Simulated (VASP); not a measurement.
# HfGeTe (P4/nmm) in VASP: notebook

HfGeTe is run at these levels: PBEsol; tasks: single point.

All numbers are computed with VASP 6.6.1; they aren't measurements. Logs are shortened: lines on timing, memory, paths and dates and some standing lists are left out, and cuts for length are marked.

### Step 1. The cell of the first run

The structure is tetragonal, space group P4/nmm (No. 129). The conventional cell has a = 3.502 Å, b = 3.502 Å, c = 7.751 Å, α = 90.00°, β = 90.00°, γ = 90.00°. Within 3.6 Å of Hf (site symmetry 4mm) lie 4 Ge at 2.61 Å and 5 Te at 2.69 to 2.84 Å and 4 Hf at 3.50 Å. Within 3.3 Å of Ge (site symmetry -4m2) lie 4 Ge at 2.48 Å and 4 Hf at 2.61 Å. Within 3.6 Å of Te (site symmetry 4mm) lie 5 Hf at 2.69 to 2.84 Å and 8 Te at 3.06 to 3.50 Å and 4 Ge at 3.46 Å.

### Step 2. Single point, PBEsol

File INCAR:

```
PREC = Accurate
ENCUT = 520
EDIFF = 1E-6
ISMEAR = 0
SIGMA = 0.1
LREAL = False
LASPH = True
NELM = 60
ALGO = Normal
ISIF = 2
LWAVE = False
LCHARG = False
GGA = PS
NBANDS = 39
```

File KPOINTS:

```
Automatic mesh
0
Gamma
  10 10 6
```

File POSCAR:

```
HfGeTe
1.0
    3.5015007945      0.0000000000      0.0000000000
    0.0000000000      3.5015007945      0.0000000000
    0.0000000000      0.0000000000      7.7510398779
Hf Ge Te
2 2 2
Direct
    0.0000000000      0.5000000000      0.2497798660
    0.5000000000      0.0000000000      0.7502201340
    0.0000000000      0.0000000000      0.0000000000
    0.5000000000      0.5000000000      0.0000000000
    0.0000000000      0.5000000000      0.6155482689
    0.5000000000      0.0000000000      0.3844517311
```

Potentials or basis: VASP PAW PBE potentials, release 64 (Hf_pv, Ge_d, Te).

Started as:

```
> cat potpaw_PBE.64/Hf_pv/POTCAR potpaw_PBE.64/Ge_d/POTCAR potpaw_PBE.64/Te/POTCAR > POTCAR
> mpirun -np 1 vasp_std > vasp.out
```

OUTCAR:

```text
PREC = Accurate
   ENCUT = 520
   EDIFF = 1E-6
   ISMEAR = 0
   LREAL = False
   LASPH = True
   NELM = 60
   ISIF = 2
   GGA = PS

 ion  position               nearest neighbor table
   1  0.000  0.500  0.250-   3 2.61   4 2.61   3 2.61   4 2.61   6 2.69   6 2.69   6 2.69   6 2.69
                             5 2.84
   2  0.500  0.000  0.750-   3 2.61   4 2.61   4 2.61   3 2.61   5 2.69   5 2.69   5 2.69   5 2.69
                             6 2.84
   3  0.000  0.000  0.000-   4 2.48   4 2.48   4 2.48   4 2.48   2 2.61   2 2.61   1 2.61   1 2.61

   4  0.500  0.500  0.000-   3 2.48   3 2.48   3 2.48   3 2.48   2 2.61   1 2.61   1 2.61   2 2.61

   5  0.000  0.500  0.616-   2 2.69   2 2.69   2 2.69   2 2.69   1 2.84   6 3.06   6 3.06   6 3.06
                             6 3.06
   6  0.500  0.000  0.384-   1 2.69   1 2.69   1 2.69   1 2.69   2 2.84   5 3.06   5 3.06   5 3.06
                             5 3.06

  LATTYP: Found a simple tetragonal cell.
 ALAT       =     3.5015007945
 C/A-ratio  =     2.2136336196

  Lattice vectors:

 A1 = (   3.5015007945,   0.0000000000,   0.0000000000)
 A2 = (   0.0000000000,   3.5015007945,   0.0000000000)
 A3 = (   0.0000000000,   0.0000000000,   7.7510398779)

Analysis of symmetry for initial positions (statically):
=====================================================================
 Subroutine PRICEL returns:
 Original cell was already a primitive cell.

 Routine SETGRP: Setting up the symmetry group for a
 simple tetragonal supercell.

 Subroutine GETGRP returns: Found 16 space group operations
 (whereof  8 operations were pure point group operations)
 out of a pool of 16 trial point group operations.

The static configuration has the point symmetry D_2d.
 The point group associated with its full space group is D_4h.

Analysis of symmetry for dynamics (positions and initial velocities):
=====================================================================
 Subroutine PRICEL returns:
 Original cell was already a primitive cell.

 Routine SETGRP: Setting up the symmetry group for a
 simple tetragonal supercell.

 Subroutine GETGRP returns: Found 16 space group operations
 (whereof  8 operations were pure point group operations)
 out of a pool of 16 trial point group operations.

The dynamic configuration has the point symmetry D_2d.
 The point group associated with its full space group is D_4h.

 Subroutine INISYM returns: Found 16 space group operations
 (whereof  8 operations are pure point group operations),
 and found     1 'primitive' translations

----------------------------------------------------------------------------------------

                                     Primitive cell

  volume of cell :      95.0317

  direct lattice vectors                    reciprocal lattice vectors
     3.501500795  0.000000000  0.000000000     0.285591824  0.000000000  0.000000000
     0.000000000  3.501500795  0.000000000     0.000000000  0.285591824  0.000000000
     0.000000000  0.000000000  7.751039878     0.000000000  0.000000000  0.129014947

  length of vectors
     3.501500795  3.501500795  7.751039878     0.285591824  0.285591824  0.129014947

  position of ions in fractional coordinates (direct lattice)
     0.000000000  0.500000000  0.249779866
     0.500000000  0.000000000  0.750220134
     0.000000000  0.000000000  0.000000000
     0.500000000  0.500000000  0.000000000
     0.000000000  0.500000000  0.615548269
     0.500000000  0.000000000  0.384451731

  ion indices of the primitive-cell ions
   primitive index   ion index
                 1           1
                 2           2
                 3           3
                 4           4
                 5           5
                 6           6

----------------------------------------------------------------------------------------

 KPOINTS: Automatic mesh

Automatic generation of k-mesh.
 Grid dimensions read from file:
 generate k-points for:   10   10    6

 Generating k-lattice:

  Cartesian coordinates                     Fractional coordinates (reciprocal lattice)
     0.028559182  0.000000000  0.000000000     0.100000000  0.000000000  0.000000000
     0.000000000  0.028559182  0.000000000     0.000000000  0.100000000  0.000000000
     0.000000000  0.000000000  0.021502491     0.000000000  0.000000000  0.166666667

  Length of vectors
     0.028559182  0.028559182  0.021502491

  Shift w.r.t. Gamma in fractional coordinates (k-lattice)
     0.000000000  0.000000000  0.000000000

 Subroutine IBZKPT returns following result:
 ===========================================

 Found     84 irreducible k-points:

 Following reciprocal coordinates:
            Coordinates               Weight
  0.000000  0.000000  0.000000      1.000000
  0.100000  0.000000  0.000000      4.000000
  0.200000  0.000000  0.000000      4.000000
  0.300000  0.000000  0.000000      4.000000
  0.400000  0.000000  0.000000      4.000000
  0.500000  0.000000  0.000000      2.000000
[... 16 lines left out ...]
  0.100000  0.000000  0.166667      8.000000
  0.200000  0.000000  0.166667      8.000000
 [... further k-points ...]
   k-points           NKPTS =     84   k-points in BZ     NKDIM =     84   number of bands    NBANDS=     39
   number of dos      NEDOS =    301   number of ions     NIONS =      6
   total plane-waves  NPLWV =  47040
   dimension x,y,z NGX =    28 NGY =   28 NGZ =   60
   dimension x,y,z NGXF=    56 NGYF=   56 NGZF=  120
   ions per type =               2   2   2
   NGX,Y,Z   is equivalent  to a cutoff of  13.29, 13.29, 12.87 a.u.
   NGXF,Y,Z  is equivalent  to a cutoff of  26.59, 26.59, 25.74 a.u.
 SYSTEM =  unknown system
   PREC   = accura    normal or accurate (medium, high low for compatibility)
   ISTART =      0    job   : 0-new  1-cont  2-samecut
   ICHARG =      2    charge: 1-file 2-atom 10-const
   ISPIN  =      1    spin polarized calculation?
   LNONCOLLINEAR =      F non collinear calculations
   LSORBIT =      F    spin-orbit coupling
   LASPH  =      T    aspherical Exc in radial PAW
   ENCUT  =  520.0 eV  38.22 Ry    6.18 a.u.   6.51  6.51 14.41*2*pi/ulx,y,z
   NELM   =     60;   NELMIN=  2; NELMDL= -5     # of ELM steps
   EDIFF  = 0.1E-05   stopping-criterion for ELM
   LREAL  =      F    real-space projection
   EDIFFG = 0.1E-04   stopping-criterion for IOM
   NSW    =      0    number of steps for IOM
   IBRION =     -1    ionic relax: 0-MD 1-quasi-New 2-CG
   NFREE  =      0    steps in history (QN), initial steepest desc. (CG)
   ISIF   =      2    stress and relaxation
   ISYM   =      2    0-nonsym 1-usesym 2-fastsym
   POTIM  = 0.5000    time-step for ionic-motion
   TEBEG  =    0.0;   TEEND  =   0.0 temperature during run
   PSTRESS=    0.0 pullay stress
   NELECT =      60.0000    total number of electrons
   NUPDOWN=      -1.0000    fix difference up-down
   EMIN   =  10.00;   EMAX   =-10.00  energy-range for DOS
   EFERMI =   0.00;   METHOD = LEGACY
   ISMEAR =     0;   SIGMA  =   0.10  broadening in eV -4-tet -1-fermi 0-gaus
   EFERMI_NEDOS =   21; number of points for ismear=-14 and -15
   IALGO  =     38    algorithm
   IMIX   =      4    mixing-type and parameters
     AMIX     =   0.40;   BMIX     =  1.00
     AMIX_MAG =   1.60;   BMIX_MAG =  1.00
  volume/ion in A,a.u.               =      15.84       106.88
  Fermi-wavevector in a.u.,A,eV,Ry     =   1.404438  2.654002 26.836742  1.972445
  Thomas-Fermi vector in A             =   2.526999
   LORBIT       =      0    0 simple, 1 ext, 2 COOP (PROOUT), +10 PAW based schemes
   GGA     = PS    functional components
   LHFCALC =     F    Hartree Fock is set to
   AEXX    =    0.0000 exact exchange contribution
   IVDW    =     0    specifies the selected vdW correction
   LEPSILON=     F    determine dielectric tensor
   LRPA    =     F    only Hartree local field effects (RPA)
 non-spin polarized calculation
 Gauss-broadening in eV      SIGMA  =   0.10
  energy-cutoff  :      520.00
  volume of cell :       95.03
 maximum number of plane-waves:      2593
 NGX is ok and might be reduce to    28
   NGX = 13   NGY = 13   NGZ = 29

 number of electron      59.9999999 magnetization

 Free energy of the ion-electron system (eV)
  ---------------------------------------------------
  ext. energy  EPLUGINS =         0.00000000
  ---------------------------------------------------
  free energy    TOTEN  =       -38.78022593 eV

  energy without entropy =      -38.77263380  energy(sigma->0) =      -38.77642987

 E-fermi :  11.5519     XC(G=0): -12.7540

 val. band max:       11.5514542228   @ k =   0.2000   0.0000   0.0000
 cond. band min:      11.5566569265   @ k =   0.3000   0.1000   0.0000
 fundamental gap:      0.0052027036
 Fermi energy:        11.5519093496

 k-point     1 :       0.0000    0.0000    0.0000
  band No.  band energies     occupation
      1     -19.1615      2.00000
      2     -19.0882      2.00000
      3     -19.0322      2.00000
      4     -19.0322      2.00000
      5     -19.0310      2.00000
      6     -19.0310      2.00000
[... 31 lines left out ...]
     38      16.7541      0.00000
     39      16.9400      0.00000

 k-point     2 :       0.1000    0.0000    0.0000
  band No.  band energies     occupation
      1     -19.1572      2.00000
      2     -19.0873      2.00000
      3     -19.0563      2.00000
      4     -19.0552      2.00000
      5     -19.0292      2.00000
      6     -19.0281      2.00000
[... 31 lines left out ...]
     38      16.7411      0.00000
     39      16.8520      0.00000

 k-point     3 :       0.2000    0.0000    0.0000
  band No.  band energies     occupation
      1     -19.1485      2.00000
      2     -19.1205      2.00000
      3     -19.1148      2.00000
      4     -19.0839      2.00000
      5     -19.0213      2.00000
      6     -19.0204      2.00000
[... 832 lines left out ...]
 k-point    23 :       0.1000    0.0000    0.1667
  band No.  band energies     occupation
      1     -19.1530      2.00000
      2     -19.0918      2.00000
      3     -19.0583      2.00000
      4     -19.0530      2.00000
      5     -19.0308      2.00000
      6     -19.0264      2.00000
[... 31 lines left out ...]
     38      15.9697      0.00000
     39      17.0211      0.00000

 k-point    24 :       0.2000    0.0000    0.1667
  band No.  band energies     occupation
      1     -19.1463      2.00000
      2     -19.1216      2.00000
      3     -19.1132      2.00000
      4     -19.0866      2.00000
      5     -19.0227      2.00000
      6     -19.0190      2.00000
[... 31 lines left out ...]
     38      15.7180      0.00000
     39      17.1154      0.00000

 [... further k-points ...]

------------------------ aborting loop because EDIFF is reached ----------------------------------------

  FORCE on cell =-STRESS in cart. coord.  units (eV):
  Direction    XX          YY          ZZ          XY          YZ          ZX
  --------------------------------------------------------------------------------------
  -------------------------------------------------------------------------------------
  Total       29.9649102     29.9649102     29.8986167      0.0000000      0.0000000      0.0000000
  in kB      505.1904507    505.1904507    504.0727826      0.0000000      0.0000000      0.0000000
  external PRESSURE =     504.8178947 kB  Pullay stress =       0.0000000 kB

 VOLUME and BASIS-vectors are now :
 -----------------------------------------------------------------------------
  energy-cutoff  :      520.00
  volume of cell :       95.03
      direct lattice vectors                 reciprocal lattice vectors
     3.501500795  0.000000000  0.000000000     0.285591824  0.000000000  0.000000000
     0.000000000  3.501500795  0.000000000     0.000000000  0.285591824  0.000000000
     0.000000000  0.000000000  7.751039878     0.000000000  0.000000000  0.129014947

 POSITION                                       TOTAL-FORCE (eV/Angst)
 -----------------------------------------------------------------------------------
      0.00000      1.75075      1.93605         0.000000      0.000000     -0.023857
      1.75075      0.00000      5.81499        -0.000000      0.000000      0.023857
      0.00000      0.00000      0.00000        -0.000000     -0.000000      0.000000
      1.75075      1.75075      0.00000         0.000000      0.000000      0.000000
      0.00000      1.75075      4.77114        -0.000000      0.000000      0.012419
      1.75075      0.00000      2.97990        -0.000000     -0.000000     -0.012419
 -----------------------------------------------------------------------------------
    total drift:                                0.000000      0.000000     -0.000000

  FREE ENERGIE OF THE ION-ELECTRON SYSTEM (eV)
  ---------------------------------------------------
  free  energy   TOTEN  =       -38.7802259308 eV

  energy  without entropy=      -38.7726338013  energy(sigma->0) =      -38.77642987
```

It took 4.5 min on 1 thread of Intel Xeon Platinum 8259CL at 2.50GHz (Skylake/Cascade Lake), shared host; peak memory 0.41 GiB.

What came out:

- Free energy: -38.7802 eV
- Pressure: 50.5 GPa
- Largest force: 0.024 eV/Å
- Band gap on the k mesh: zero (bands 30 and 31 overlap by 0.47 eV)

Forces in eV/Å, atoms in the order of the input:
```
Hf   0.000  0.000 -0.024
Hf   0.000  0.000  0.024
Ge   0.000  0.000  0.000
Ge   0.000  0.000  0.000
Te   0.000  0.000  0.012
Te   0.000  0.000 -0.012
```

Caveat: the cell stands under pressure; the PAW data sets were made with another functional, which shifts forces and pressure a little; spin-orbit coupling is left out, which moves the levels of the heavy elements.

[end of part 1 of 2]
